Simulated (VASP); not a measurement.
# SmPaO4 (P4/mmm) in VASP: relaxation of shape and atoms at fixed volume with LDA

Aim: the relaxation of shape and atoms at fixed volume of SmPaO4 with LDA.

All numbers are computed with VASP 6.6.1; they aren't measurements. Logs are shortened: lines on timing, memory, paths and dates and some standing lists are left out, and cuts for length are marked.

## Step 1: The crystal as given

Symmetry: P4/mmm, No. 123, tetragonal system. Conventional cell: a = 3.758 Å, b = 3.758 Å, c = 5.385 Å, α = 90.00°, β = 90.00°, γ = 90.00°. O (site symmetry 2mm) is surrounded by 2 Pa at 2.27 Å and 2 Sm at 2.36 Å and 1 O at 2.54 Å. Pa (site symmetry 4/mmm) has 8 O at 2.27 Å as nearest neighbours. Around Sm (site symmetry 4/mmm) lie 8 O at 2.36 Å.

The cell comes from a database or a generator and needn't be the stable form of this composition.

## Step 2: Relaxation of shape and atoms at fixed volume, LDA, collinear spin, typed start

File INCAR:

```
ALGO = Normal
EDIFF = 1E-6
EDIFFG = -0.01
ENCUT = 600
GGA = CA
IBRION = 2
ISIF = 4
ISMEAR = 0
ISPIN = 2
LASPH = T
LCHARG = F
LMAXMIX = 6
LORBIT = 11
LREAL = F
LWAVE = F
MAGMOM = 0 0 0 0 0 5.41
NELM = 150
NSW = 60
PREC = Accurate
SIGMA = 0.05
```

File KPOINTS:

```
k-points
0
Gamma
  6 6 4
```

File POSCAR:

```
SmPaO4
1.0
    3.7576259928      0.0000000000      0.0000000000
    0.0000000000      3.7576259928      0.0000000000
    0.0000000000      0.0000000000      5.3846062660
O Pa Sm
4 1 1
Direct
    0.5000000000      0.0000000000      0.7362081630
    0.0000000000      0.5000000000      0.2637918370
    0.5000000000      0.0000000000      0.2637918370
    0.0000000000      0.5000000000      0.7362081630
    0.5000000000      0.5000000000      0.5000000000
    0.0000000000      0.0000000000      0.0000000000
```

Potentials or basis: VASP PAW PBE potentials, release 64 (O, Pa, Sm).

Launch:

```
$ cat potpaw_PBE.64/O/POTCAR potpaw_PBE.64/Pa/POTCAR potpaw_PBE.64/Sm/POTCAR > POTCAR
$ mpirun -np 1 vasp_std > vasp.out
```

OUTCAR:

```text
EDIFF = 1E-6
   EDIFFG = -0.01
   ENCUT = 600
   GGA = CA
   IBRION = 2
   ISIF = 4
   ISMEAR = 0
   ISPIN = 2
   LASPH = T
   LORBIT = 11
   LREAL = F
   NELM = 150
   NSW = 60
   PREC = Accurate

 ion  position               nearest neighbor table
   1  0.500  0.000  0.736-   5 2.27   5 2.27   6 2.36   6 2.36
   2  0.000  0.500  0.264-   5 2.27   5 2.27   6 2.36   6 2.36
   3  0.500  0.000  0.264-   5 2.27   5 2.27   6 2.36   6 2.36
   4  0.000  0.500  0.736-   5 2.27   5 2.27   6 2.36   6 2.36
   5  0.500  0.500  0.500-   1 2.27   2 2.27   3 2.27   4 2.27   1 2.27   3 2.27   2 2.27   4 2.27

   6  0.000  0.000  0.000-   1 2.36   2 2.36   3 2.36   4 2.36   2 2.36   4 2.36   1 2.36   3 2.36

  LATTYP: Found a simple tetragonal cell.
 ALAT       =     3.7576259928
 C/A-ratio  =     1.4329808971

  Lattice vectors:

 A1 = (   3.7576259928,   0.0000000000,   0.0000000000)
 A2 = (   0.0000000000,   3.7576259928,   0.0000000000)
 A3 = (   0.0000000000,   0.0000000000,   5.3846062660)

Analysis of symmetry for initial positions (statically):
=====================================================================
 Subroutine PRICEL returns:
 Original cell was already a primitive cell.

 Routine SETGRP: Setting up the symmetry group for a
 simple tetragonal supercell.

 Subroutine GETGRP returns: Found 16 space group operations
 (whereof 16 operations were pure point group operations)
 out of a pool of 16 trial point group operations.

The static configuration has the point symmetry D_4h.

Analysis of symmetry for dynamics (positions and initial velocities):
=====================================================================
 Subroutine PRICEL returns:
 Original cell was already a primitive cell.

 Routine SETGRP: Setting up the symmetry group for a
 simple tetragonal supercell.

 Subroutine GETGRP returns: Found 16 space group operations
 (whereof 16 operations were pure point group operations)
 out of a pool of 16 trial point group operations.

The dynamic configuration has the point symmetry D_4h.

Analysis of structural, dynamic, and magnetic symmetry:
=====================================================================
 Subroutine PRICEL returns:
 Original cell was already a primitive cell.

 Routine SETGRP: Setting up the symmetry group for a
 simple tetragonal supercell.

 Subroutine GETGRP returns: Found 16 space group operations
 (whereof 16 operations were pure point group operations)
 out of a pool of 16 trial point group operations.

The overall configuration has the point symmetry D_4h.

 Subroutine INISYM returns: Found 16 space group operations
 (whereof 16 operations are pure point group operations),
 and found     1 'primitive' translations

----------------------------------------------------------------------------------------

                                     Primitive cell

  volume of cell :      76.0293

  direct lattice vectors                    reciprocal lattice vectors
     3.757625993  0.000000000  0.000000000     0.266125474  0.000000000  0.000000000
     0.000000000  3.757625993  0.000000000     0.000000000  0.266125474  0.000000000
     0.000000000  0.000000000  5.384606266     0.000000000  0.000000000  0.185714600

  length of vectors
     3.757625993  3.757625993  5.384606266     0.266125474  0.266125474  0.185714600

  position of ions in fractional coordinates (direct lattice)
     0.500000000  0.000000000  0.736208163
     0.000000000  0.500000000  0.263791837
     0.500000000  0.000000000  0.263791837
     0.000000000  0.500000000  0.736208163
     0.500000000  0.500000000  0.500000000
     0.000000000  0.000000000  0.000000000

  ion indices of the primitive-cell ions
   primitive index   ion index
                 1           1
                 2           2
                 3           3
                 4           4
                 5           5
                 6           6

----------------------------------------------------------------------------------------

 KPOINTS: k-points

Automatic generation of k-mesh.
 Grid dimensions read from file:
 generate k-points for:    6    6    4

 Generating k-lattice:

  Cartesian coordinates                     Fractional coordinates (reciprocal lattice)
     0.044354246  0.000000000  0.000000000     0.166666667  0.000000000  0.000000000
[... 75 lines left out ...]
   EFERMI_NEDOS =   21; number of points for ismear=-14 and -15
   IALGO  =     38    algorithm
   IMIX   =      4    mixing-type and parameters
     AMIX     =   0.40;   BMIX     =  1.00
     AMIX_MAG =   1.60;   BMIX_MAG =  1.00
  volume/ion in A,a.u.               =      12.67        85.51
  Fermi-wavevector in a.u.,A,eV,Ry     =   1.451576  2.743081 28.668466  2.107073
  Thomas-Fermi vector in A             =   2.569057
   LORBIT       =     11    0 simple, 1 ext, 2 COOP (PROOUT), +10 PAW based schemes
   GGA     = CA    functional components
   LHFCALC =     F    Hartree Fock is set to
   AEXX    =    0.0000 exact exchange contribution
   IVDW    =     0    specifies the selected vdW correction
   LEPSILON=     F    determine dielectric tensor
   LRPA    =     F    only Hartree local field effects (RPA)
 conjugate gradient relaxation of ions
 spin polarized calculation
 Gauss-broadening in eV      SIGMA  =   0.05
  energy-cutoff  :      600.00
  volume of cell :       76.03
 maximum number of plane-waves:      2574
   NGX = 15   NGY = 15   NGZ = 21

--------------------------------------- Ionic step        1  -------------------------------------------

 number of electron      52.9999997 magnetization       5.0000032

 Free energy of the ion-electron system (eV)
  ---------------------------------------------------
  ext. energy  EPLUGINS =         0.00000000
  ---------------------------------------------------
  free energy    TOTEN  =       -65.05637204 eV

  energy without entropy =      -65.04828018  energy(sigma->0) =      -65.05232611

------------------------ aborting loop because EDIFF is reached ----------------------------------------

  FORCE on cell =-STRESS in cart. coord.  units (eV):
  Direction    XX          YY          ZZ          XY          YZ          ZX
  --------------------------------------------------------------------------------------
  -------------------------------------------------------------------------------------
  Total        0.5314268      0.5314268      0.4762142      0.0000000      0.0000000     -0.0000000
  in kB       11.1988379     11.1988379     10.0353359      0.0000000      0.0000000     -0.0000000
  external PRESSURE =      10.8110039 kB  Pullay stress =       0.0000000 kB

 VOLUME and BASIS-vectors are now :
 -----------------------------------------------------------------------------
  energy-cutoff  :      600.00
  volume of cell :       76.03
      direct lattice vectors                 reciprocal lattice vectors
     3.757625993  0.000000000  0.000000000     0.266125474  0.000000000  0.000000000
     0.000000000  3.757625993  0.000000000     0.000000000  0.266125474  0.000000000
     0.000000000  0.000000000  5.384606266     0.000000000  0.000000000  0.185714600

 POSITION                                       TOTAL-FORCE (eV/Angst)
 -----------------------------------------------------------------------------------
      1.87881      0.00000      3.96419         0.000000      0.000000      0.014255
      0.00000      1.87881      1.42042        -0.000000     -0.000000     -0.014255
      1.87881      0.00000      1.42042        -0.000000     -0.000000     -0.014255
      0.00000      1.87881      3.96419         0.000000     -0.000000      0.014255
      1.87881      1.87881      2.69230        -0.000000      0.000000     -0.000000
      0.00000      0.00000      0.00000        -0.000000      0.000000     -0.000000
 -----------------------------------------------------------------------------------
    total drift:                                0.000000     -0.000000      0.000000

  FREE ENERGIE OF THE ION-ELECTRON SYSTEM (eV)
  ---------------------------------------------------
  free  energy   TOTEN  =       -65.0563720402 eV

  energy  without entropy=      -65.0482801769  energy(sigma->0) =      -65.05232611

--------------------------------------- Ionic step        2  -------------------------------------------

 number of electron      52.9999997 magnetization       4.9999996

 Free energy of the ion-electron system (eV)
  ---------------------------------------------------
  ext. energy  EPLUGINS =         0.00000000
  ---------------------------------------------------
  free energy    TOTEN  =       -65.05640748 eV

  energy without entropy =      -65.04830025  energy(sigma->0) =      -65.05235386

 E-fermi :   6.4260     XC(G=0): -12.1281

 val. band max:        6.4237884085   @ k =   0.1667   0.0000   0.0000
 cond. band min:       6.4391210339   @ k =   0.3333   0.3333   0.2500
 fundamental gap:      0.0153326254
 Fermi energy:         6.4259932795

 spin component 1

 k-point     1 :       0.0000    0.0000    0.0000
  band No.  band energies     occupation
      1     -34.7059      1.00000
      2     -32.3989      1.00000
      3     -14.9397      1.00000
      4     -12.0471      1.00000
      5     -12.0471      1.00000
      6     -11.9135      1.00000
[... 877 lines left out ...]
     33       8.5308      0.00000
     34       8.8248      0.00000

 [... further k-points ...]

 spin component 2

 k-point     1 :       0.0000    0.0000    0.0000
  band No.  band energies     occupation
      1     -34.6897      1.00000
      2     -30.3395      1.00000
      3     -14.7405      1.00000
      4     -11.9195      1.00000
      5     -11.4101      1.00000
      6     -11.4046      1.00000
[... 877 lines left out ...]
     33       9.7579      0.00000
     34       9.8339      0.00000

 [... further k-points ...]

------------------------ aborting loop because EDIFF is reached ----------------------------------------

  FORCE on cell =-STRESS in cart. coord.  units (eV):
  Direction    XX          YY          ZZ          XY          YZ          ZX
  --------------------------------------------------------------------------------------
  -------------------------------------------------------------------------------------
  Total        0.5053733      0.5053733      0.4663489      0.0000000      0.0000000     -0.0000000
  in kB       10.6498091     10.6498091      9.8274417      0.0000000      0.0000000     -0.0000000
  external PRESSURE =      10.3756866 kB  Pullay stress =       0.0000000 kB

 VOLUME and BASIS-vectors are now :
 -----------------------------------------------------------------------------
  energy-cutoff  :      600.00
  volume of cell :       76.03
      direct lattice vectors                 reciprocal lattice vectors
     3.758182120  0.000000000 -0.000000000     0.266086094  0.000000000  0.000000000
     0.000000000  3.758182120  0.000000000     0.000000000  0.266086094  0.000000000
    -0.000000000  0.000000000  5.383012781     0.000000000  0.000000000  0.185769576

 POSITION                                       TOTAL-FORCE (eV/Angst)
 -----------------------------------------------------------------------------------
      1.87909      0.00000      3.96371        -0.000000     -0.000000      0.005530
      3.75818      1.87909      1.41931         0.000000      0.000000     -0.005530
      1.87909      3.75818      1.41931         0.000000     -0.000000     -0.005530
     -0.00000      1.87909      3.96371        -0.000000      0.000000      0.005530
      1.87909      1.87909      2.69151         0.000000     -0.000000      0.000000
      3.75818      0.00000      5.38301         0.000000     -0.000000      0.000000
 -----------------------------------------------------------------------------------
    total drift:                                0.000000     -0.000000      0.000000

  FREE ENERGIE OF THE ION-ELECTRON SYSTEM (eV)
  ---------------------------------------------------
  free  energy   TOTEN  =       -65.0564074764 eV

  energy  without entropy=      -65.0483002461  energy(sigma->0) =      -65.05235386

 reached required accuracy - stopping structural energy minimisation

 total charge

# of ion       s       p       d       f       tot
--------------------------------------------------
    1        1.557   3.473   0.000   0.000   5.030
    2        1.557   3.473   0.000   0.000   5.030
    3        1.557   3.473   0.000   0.000   5.030
    4        1.557   3.473   0.000   0.000   5.030
    5        2.176   6.130   1.278   1.448  11.033
    6        2.021   5.673   0.568   5.248  13.510
--------------------------------------------------
tot         10.427  25.693   1.846   6.696  44.662

 magnetization (x)

# of ion       s       p       d       f       tot
--------------------------------------------------
    1       -0.002  -0.035   0.000   0.000  -0.037
    2       -0.002  -0.035   0.000   0.000  -0.037
    3       -0.002  -0.035   0.000   0.000  -0.037
    4       -0.002  -0.035   0.000   0.000  -0.037
    5        0.001  -0.003   0.002   0.033   0.034
    6       -0.009  -0.064   0.045   4.991   4.963
--------------------------------------------------
tot         -0.015  -0.208   0.047   5.025   4.848
```

Run time: 25 min. Hardware: 1 thread of Intel Xeon Platinum 8259CL at 2.50GHz (Skylake/Cascade Lake), shared host; peak memory 0.33 GiB.

Results:

```yaml
Free_energy: -65.0564 eV
Energy_gained_by_relaxing: 0.0 meV/atom
Ionic_steps: 2
Pressure_after_relaxing: 1.0 GPa
Largest_force_after_relaxing: 0.006 eV/Å
Band_gap_on_the_k_mesh: none (metal or under the smearing width)
Net_moment: 5.00 μB per cell
Site_moments: O -0.04; Pa +0.03; Sm +4.96 μB
Valence_electrons_inside_the_program's_atomic_spheres: O 5.03; Pa 11.03; Sm 13.51
```

Forces in eV/Å, atoms in the order of the input:
```
O    0.000  0.000  0.006
O    0.000  0.000 -0.006
O    0.000  0.000 -0.006
O    0.000  0.000  0.006
Pa   0.000  0.000  0.000
Sm   0.000  0.000  0.000
```

Final structure:
```cif
data_structure
_symmetry_space_group_name_H-M 'P 1'
_symmetry_Int_Tables_number 1
_cell_length_a 3.7582
_cell_length_b 3.7582
_cell_length_c 5.3830
_cell_angle_alpha 90.000
_cell_angle_beta 90.000
_cell_angle_gamma 90.000
_cell_volume 76.03
loop_
_atom_site_label
_atom_site_type_symbol
_atom_site_fract_x
_atom_site_fract_y
_atom_site_fract_z
_atom_site_occupancy
O1 O 0.50000 0.00000 0.73634 1
O2 O 0.00000 0.50000 0.26366 1
O3 O 0.50000 0.00000 0.26366 1
O4 O 0.00000 0.50000 0.73634 1
Pa1 Pa 0.50000 0.50000 0.50000 1
Sm1 Sm 0.00000 0.00000 0.00000 1
```

Caveat: the magnetic or orbital state may not be the lowest; the PAW data sets were made with another functional, which shifts forces and pressure a little; spin-orbit coupling is left out, which moves the levels of the heavy elements; without U or exact exchange the f levels are misplaced, which can shift volumes. The state reached can hang on the start; a lower one may exist.
